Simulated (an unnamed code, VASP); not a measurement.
# Cross-check of MgB31O48 between VASP and the unnamed code, part 2 of 2

One calculation is typed for both programs; each brings its own data sets. How far apart do they land? The cell is taken from a series of runs on this material, whose earlier steps may have relaxed, scaled, displaced or heated it; both programs get it as it stands.

VASP 6.6.1 and the unnamed code.

So far. Step 2 (VASP: single point, PBE0): The run ends at a pressure of 5.09 GPa, with forces up to 5.7 eV/Å.

## (3) the unnamed code: single point, PBE0

Level of this step: the unnamed code beside VASP: Kohn-Sham DFT, plane waves, PBE0 (unnamed code).

The unnamed code runs on its default PAW (the set named soft_2) files.

The same cell, functional and mesh now go to the unnamed code.

Contents of input.yaml:

```yaml
crystal:
  checkpoint: "../q0_M1_trap.hrelax.run"
  host: checkpoint
total_charge: -1
basis:
  ecutwfc: 420
  xc_grid: 2
hamiltonian:
  xc: pbe0
kpoints:
  mp_grid: { grid: [1, 1, 1] }
scf:
  occupations: { method: fixed }
  max_iter: 60
output:
  forces: true
  charged_corrections:
    epsilon: [3.12, 2.97, 3.02]
    static_epsilon: [6.32, 6.24, 6.26]
    defect_position: [0.622559, 0.377441, 0.500093]
  eigenvalues: true
  eigenstates: { localisation: true }
checkpoint:
  write: "../q0_M1_trap.hyb.at_qm1.run"
  compress: false
  write_wavefunctions: false
  write_every: 100000
```

Command:

```sh
$ dft run input.yaml --threads 32 --pin off --max-ram 131891MiB --backend cuda --events-out ev --progress --plain --runs-dir out
```

Numbers of over 12 decimals in the logs are rounded to 6 here.

Output:

```text
crystal.checkpoint: the structure is that of <dir>, a `relax` run, at its step 10: its result, under pbe0 at a charge of 0 e; 80 atoms read, 0 with a starting moment; this deck's charge is -1 e; the starting moments of 1 of its atoms are not taken as saved; no density is read with it (checkpoint.read); crystal.structure_sha256 for this input is
Engine: dft, aarch64-unknown-linux-gnu
Pseudopotentials: kind: paw
Pseudopotential: B, paw, valence charge 3, recommended cutoff 420 eV (normal), B.paw
Pseudopotential: O, paw, valence charge 6, recommended cutoff 420 eV (normal), O.paw
Pseudopotential: Mg, paw, valence charge 10, recommended cutoff 420 eV (normal), Mg.paw
Functional definition: PBE0
  parameter a = 0.25
  parameter kappa = 0.804
  parameter beta = 0.066725
  exchange = (1 - a)*pbe_x(kappa = kappa, mu = beta*pi^2/3) + a*exact_x
  correlation = pbe_c(beta = beta)
davidson cushion auto → on  (no smearing: the cushion is to keep the highest requested band from converging to the state above it; pin scf.eigensolver.cushion to override)
device memory: the entry about to start is reckoned to put 2.8 GiB on a device that reports 182.5 GiB free
GPU FFT provider: cuFFT
GPU libraries: cuBLAS 13.8.1, cuFFT 12.4.0, cuSOLVER 12.3.2
GPU matrix products: emulated (plane waves: as basis.precision tells), large ones in fixed point in workspaces of 1.00 GiB
Crystal: 80 atoms, lattice volume = 598.497 Å³
Basis set: ecut = 420 eV, 11727 PW (Γ), exchange–correlation on 128×128×120 points (8 copies of the dense FFT grid, shifted against one another)
Bands: 276, of which v1, the nominal top of the filled ones, is band 196 counted from 1 (195 counted from 0)
Symmetry: 1 space group operations
Space group: P1 (ITA 1), of the structure as read, at distance tolerance 8.4e-5 Å
k-points: 1
Non-local potential: B, projectors of the file, l = 0: 2, l = 1: 2, l = 2: 1
Non-local potential: O, projectors of the file, l = 0: 2, l = 1: 2, l = 2: 1
Non-local potential: Mg, projectors of the file, l = 0: 3, l = 1: 2, l = 2: 1
PAW form: soft (Blöchl's): semilocal exchange-correlation on the pseudo side does not see the compensation charge
PAW frozen core: B, regenerated for the run's functional, and the local potential with it (the file was generated under x = pbe(κ = 0.804, μ = 0.219515), c = pbe(β = 0.066725))
PAW frozen core: O, regenerated for the run's functional, and the local potential with it (the file was generated under x = pbe(κ = 0.804, μ = 0.219515), c = pbe(β = 0.066725))
PAW frozen core: Mg, regenerated for the run's functional, and the local potential with it (the file was generated under x = pbe(κ = 0.804, μ = 0.219515), c = pbe(β = 0.066725))
PAW one-centre angular grid: B, 110 points (default); XC on 64 Gauss nodes
PAW one-centre angular grid: O, 110 points (default); XC on 64 Gauss nodes
PAW one-centre angular grid: Mg, 110 points (default); XC on 64 Gauss nodes
Initial density: superposition of atomic densities (neutral atoms scaled as one to the charged cell's electrons: chi_scale 0, normalization atom), corrected by the library's trained network
Initial wavefunctions: pseudopotential atomic-orbital guess
GPU buffer pool allocated for 245760 grid points (all kernels)
GPU transforms: local potential and band sums: pruned to the plane-wave sphere, on 64×64×54
Functional: x = pbe(κ = 0.804, μ = 0.219515), c = pbe(β = 0.066725), warm-up for x = 0.75 pbe(κ = 0.804, μ = 0.219515) + 0.25 exact, c = pbe(β = 0.066725)
SCF iter   1: F=—  HF=-34051.154832 eV  |Δ(HF+E_count)|=         —  Δρ=9.76e-3  dr2=6.91e-1  Hψ=1408
preconditioner: auto → none  [insulator: Δε(μ)=7.191 eV  Ē_g=19.463 eV  n_scr=162 (ndim 8)  ℏωp=29.7 eV  f_vac=0.042]
SCF iter   2: F=—  HF=-34051.009573 eV  |Δ(HF+E_count)|=   1.45e-1  Δρ=7.97e-3  dr2=2.50e-1  Hψ=782
iter 3 solved again at ethr=4.08e-6 eV; its pass at ethr=6.37e-5 eV (dr2=1.60e-2 eV) is discarded
SCF iter   3: F=—  HF=-34050.953324 eV  |Δ(HF+E_count)|=   5.62e-2  Δρ=2.32e-3  dr2=1.59e-2  Hψ=1282
SCF iter   4: F=-34050.950363 eV  HF=-34050.952426 eV  |Δ(HF+E_count)|=   8.98e-4  Δρ=8.53e-4  dr2=3.09e-3  Hψ=688
SCF 1 stopped early in 4 iterations: F = -34050.950363 eV  dr2 = 3.09e-3
  greatest PAW one-centre occupation: 1.000 electrons in one spin orbital (limit 2), on the Mg atom at site 11 (counted from 0), in its partial waves of l = 1
device memory: the entry about to start is reckoned to put 3.6 GiB (of the 3.7 GiB reckoned in all, the device holds 0.1 GiB already) on a device that reports 182.4 GiB free
GPU FFT provider: cuFFT
GPU libraries: cuBLAS 13.8.1, cuFFT 12.4.0, cuSOLVER 12.3.2
GPU matrix products: emulated (plane waves: as basis.precision tells), large ones in fixed point in workspaces of 1.00 GiB
Initial density: handed on by an earlier stage of this run
Initial wavefunctions: those handed on with the density
GPU buffer pool allocated for 245760 grid points (all kernels)
GPU transforms: local potential and band sums: pruned to the plane-wave sphere, on 64×64×54
Functional: x = 0.75 pbe(κ = 0.804, μ = 0.219515) + 0.25 exact, c = pbe(β = 0.066725)
Exchange kernel: α = 0.2500, full range, Wigner–Seitz truncation, v(0) = 2446.1849 eV·Å³, q-mesh 1×1×1, nearest image of the exchange supercell L = 8.27 Å, pair-density grid 45×45×40, without the augmentation charges, whose exchange is taken in its separable form (sized by the pseudopotential files, 54×54×60 at the most), smooth part of the exact exchange by density-matrix convolution of real orbitals (pair densities
Frozen-core exchange: fock
SCF iter   1: F=—  HF=-34057.279379 eV  |Δ(HF+E_count)|=         —  Δρ=9.10e-3  dr2=3.30e-1  Hψ=1405
preconditioner: auto → none  [insulator: Δε(μ)=8.739 eV  Ē_g=23.045 eV  n_scr=162 (ndim 8)  ℏωp=29.7 eV  f_vac=0.043]
SCF iter   2: F=—  HF=-34057.157387 eV  |Δ(HF+E_count)|=   1.22e-1  Δρ=4.42e-3  dr2=5.18e-2  Hψ=970
SCF iter   3: F=—  HF=-34057.303227 eV  |Δ(HF+E_count)|=   1.46e-1  Δρ=2.06e-3  dr2=1.89e-2  Hψ=834
SCF iter   4: F=—  HF=-34057.296814 eV  |Δ(HF+E_count)|=   6.41e-3  Δρ=3.32e-4  dr2=6.60e-4  Hψ=710
SCF iter   5: F=—  HF=-34057.299053 eV  |Δ(HF+E_count)|=   2.24e-3  Δρ=2.91e-4  dr2=4.04e-4  Hψ=920
SCF iter   6: F=-34057.298925 eV  HF=-34057.298933 eV  |Δ(HF+E_count)|=   1.20e-4  Δρ=5.69e-5  dr2=2.82e-5  Hψ=793
SCF 2 stopped early in 6 iterations: F = -34057.298925 eV  dr2 = 2.82e-5
  Residual-converged pass: ⟨swp⟩=4.0  Hψ=779  notcnv=0  max |occ|·‖R‖ = 5.9e-6 eV (tolerance 6.7e-6 eV)  dr2=2.88e-5  dr2_onsite=1.01e-6  max |Δocc| = 0.0e0
hybrid outer 1: dexx = +1.644e-1 eV, tail = 1.83e-4 eV
GPU FFT provider: cuFFT
GPU libraries: cuBLAS 13.8.1, cuFFT 12.4.0, cuSOLVER 12.3.2
GPU matrix products: emulated (plane waves: as basis.precision tells), large ones in fixed point in workspaces of 1.00 GiB
GPU buffer pool allocated for 245760 grid points (all kernels)
GPU transforms: local potential and band sums: pruned to the plane-wave sphere, on 64×64×54
Exchange kernel: α = 0.2500, full range, Wigner–Seitz truncation, v(0) = 2446.1849 eV·Å³, q-mesh 1×1×1, nearest image of the exchange supercell L = 8.27 Å, pair-density grid 45×45×40, without the augmentation charges, whose exchange is taken in its separable form (sized by the pseudopotential files, 54×54×60 at the most), smooth part of the exact exchange by density-matrix convolution of real orbitals (pair densities
Frozen-core exchange: fock
SCF iter   1: F=—  HF=-34057.297777 eV  |Δ(HF+E_count)|=         —  Δρ=7.25e-5  dr2=2.28e-5  Hψ=742
preconditioner: auto → none  [insulator: Δε(μ)=8.636 eV  Ē_g=23.019 eV  n_scr=162 (ndim 8)  ℏωp=29.7 eV  f_vac=0.048]
SCF iter   2: F=—  HF=-34057.297770 eV  |Δ(HF+E_count)|=   6.82e-6  Δρ=1.76e-5  dr2=1.08e-6  Hψ=841
SCF iter   3: F=—  HF=-34057.297774 eV  |Δ(HF+E_count)|=   3.45e-6  Δρ=1.30e-5  dr2=5.42e-7  Hψ=1016
SCF iter   4: F=-34057.297773 eV  HF=-34057.297773 eV  |Δ(HF+E_count)|=   1.54e-7  Δρ=1.71e-6  dr2=2.22e-8  Hψ=741
SCF 3 converged in 4 iterations: F = -34057.297773 eV  dr2 = 2.22e-8
  Residual-converged pass: ⟨swp⟩=3.0  Hψ=560  notcnv=0  max |occ|·‖R‖ = 2.5e-6 eV (tolerance 2.8e-6 eV)  dr2=2.27e-8  dr2_onsite=6.69e-10  max |Δocc| = 0.0e0
hybrid outer 2: dexx = +3.641e-6 eV, tail = 7.81e-8 eV, Δε = 3.70e-3 eV (about 8.13e-5 eV left of the loop's levels), ΔF = 6.17e-3 eV/Å (tail 5.45e-4)
hybrid SCF converged: 2 outer / 10 inner (+4 warm-up), last move |dexx| = 3.64e-6 eV, tail = 7.81e-8 eV
Stability not checked: this state was not tested for a lower state beside it, because the functional holds exact exchange (a hybrid, or Hartree-Fock), whose exchange loop this test does not read (fock_operator; see scf.lower_state_search)
Free energy (F): -34057.297774 eV
Frozen-core exchange: fock
Harris-Foulkes:  -34057.297774 eV  (|F-HF|=1.35e-8)
Internal energy: -34057.297774 eV  (E = F + TS)
E sigma→0 (E₀):  -34057.297774 eV
Fermi energy:    6.822898 eV
--- Per-component energies (eV) ---
  E_band       = -2033.682427
  E_kinetic    = 10234.945257
  E_local      = -20924.333070  (includes V_loc(G=0)·N_el)
  E_nonlocal   = 2709.913899
  E_hartree    = 7269.802550
  E_xc         = -3544.285355
  E_vxc        = -4455.516690  (∫ρ·V_xc dr)
  E_exx        = -1342.691849  (= α·E_x^exact, valence–valence)
  E_paw        = -10075.001363  (= ΣΔE_a)
  E_vpaw       = -1453.040398  (= ΣTr[D̂ρ^β])
  E_aug_tail   = 0.123594  (compensation charges beyond the density's cutoff)
  E_ewald      = -18384.125912
  E_core_change = -1.645517  (= ΣΔE_core)
  E_smearing   = -0.000000  (= −TS)
  E_closure    = -0.000009  (closes the sum)
  E_deformation_potential = -15.387914  (in the stress; not in F)
  Σ components = -34057.297774   (vs F -34057.297774, Δ=-7.28e-12)
--- Forces (eV/Å), atoms counted from 1 ---
  atom   1  B     -0.38875187     0.62876256     0.41972197
  atom   2  B      0.20927131    -0.02706622     0.12898114
  atom   3  B      0.04799206     0.12006475     0.06586855
  atom   4  B      0.30721276    -0.25427847     0.29210005
  atom   5  O     -0.06777340     0.02531534    -0.08407517
  atom   6  O      0.13671264    -0.04300547    -0.01426131
  [... 74 more lines of this table ...]
  max |Σ_I F_I| component: 7.62e-4 eV/Å
--- Charged-cell corrections in eV (Makov–Payne, q = -1.000 e, ε = [3.120, 2.970, 3.020] of the electrons, [6.320, 6.240, 6.260] with the ions) ---
  F (periodic)     = -34057.297774  (uncorrected; the corrections below are reported, never added to it)
  E_corr1          = +0.804716  (monopole, q²α_M/2ε̄L, of the cell on which ε is isotropic)
  F Makov-Payne    = n/a  (the rows are of the electrons' constant alone; dft place-levels tells what screens the charge)
  no potential alignment in this run, which stands beside a crystal: run the host's input off dft write-host-input, and read the two finished runs by dft place-levels (neither reads a slab, a wire or a sheet, whose cell leaves a vacuum)
--- Band table (eV) ---
  k-point 0: bands = ["-70.6832", "-35.6592", "-35.6487", "-35.5309", "-19.6629", "-19.2355", "-18.6934", "-18.5863", "-18.4365", "-18.4121", "-18.3378", "-18.2055", "-18.0426", "-17.9242", "-17.5950"
```

It took 3.7 s on 1 × NVIDIA GB200 with 32 threads of Arm Neoverse V2, shared host.

## (4) Differences

Known differences besides the potentials themselves: exact exchange at q = 0 is treated differently, which shows on coarse meshes; VASP keeps PBE cores, the unnamed code makes them for the functional; fixed occupations in the unnamed code, narrow Gaussian smearing in VASP; the cutoff is 420 eV in the unnamed code and 520 eV in VASP (PREC = Accurate, projectors in real space); VASP takes a coarser grid for exact exchange (PRECFOCK = Fast). Total energies have different zeros and are not compared.

Both answers:

```csv
quantity,unnamed code,VASP,difference
gap on the k mesh (eV),8.633,8.672,-0.039
```

Forces on 8 of the 80 atoms, those with the largest forces and the largest differences (eV/Å; atoms numbered as in POSCAR):

```csv
atom,"unnamed code x, y, z","VASP x, y, z"
B16,"0.311, 0.020, 0.309","0.348, 0.069, 0.270"
B23,"-1.022, 0.775, -0.744","-1.039, 0.790, -0.746"
B30,"-4.889, -3.048, -0.193","-4.846, -2.998, -0.182"
O60,"1.907, -0.503, -0.480","1.915, -0.523, -0.471"
O63,"-0.103, 2.159, -1.021","-0.158, 2.072, -1.034"
O71,"0.726, 1.421, -0.373","0.729, 1.426, -0.376"
O79,"1.503, 1.038, 2.000","1.499, 1.058, 2.017"
Mg80,"2.562, -1.093, 0.050","2.581, -1.098, 0.052"
```

The forces differ by 17 meV/Å r.m.s., which is 3.0 % of the r.m.s. force of 0.579 eV/Å (both taken over all components). A gap on the mesh is an upper bound, since the band edges may lie between its points. The cell carries a charge of -1 e against a uniform background, so its pressure also hangs on how the neutralising background is counted, and in a defect's cell a gap may be the spacing between its levels.

## (5) Results

- r.m.s. force difference (single point, PBE0): 3.0 % of the r.m.s. force

**Reading.** The r.m.s. force difference is 3.0 % of the r.m.s. force (single point, PBE0), at about the 3 % picked in this series as the mark of a large difference. The data sets hold unlike numbers of valence electrons (392 in the unnamed code and 384 in VASP), so part of the differences may come from the potentials. Such differences can come from data sets, numerical settings and the points named under the comparisons, not from the functional's error against experiment.

[Lines on the potential files, build, host, timing and source positions are cut from VASP's logs without a mark.]

[Logs are printed without paths, hosts, clocks, repeated set-up lines and the standing remarks that a program may print on its own settings, such as how far it seeks lower states.]

[Hosts, paths, dates, database ids (printed as entryN), source tags and the programs' standing remarks are cut or masked in the printed files.]

[VASP runs that did not converge can be left out without a line of their own.]
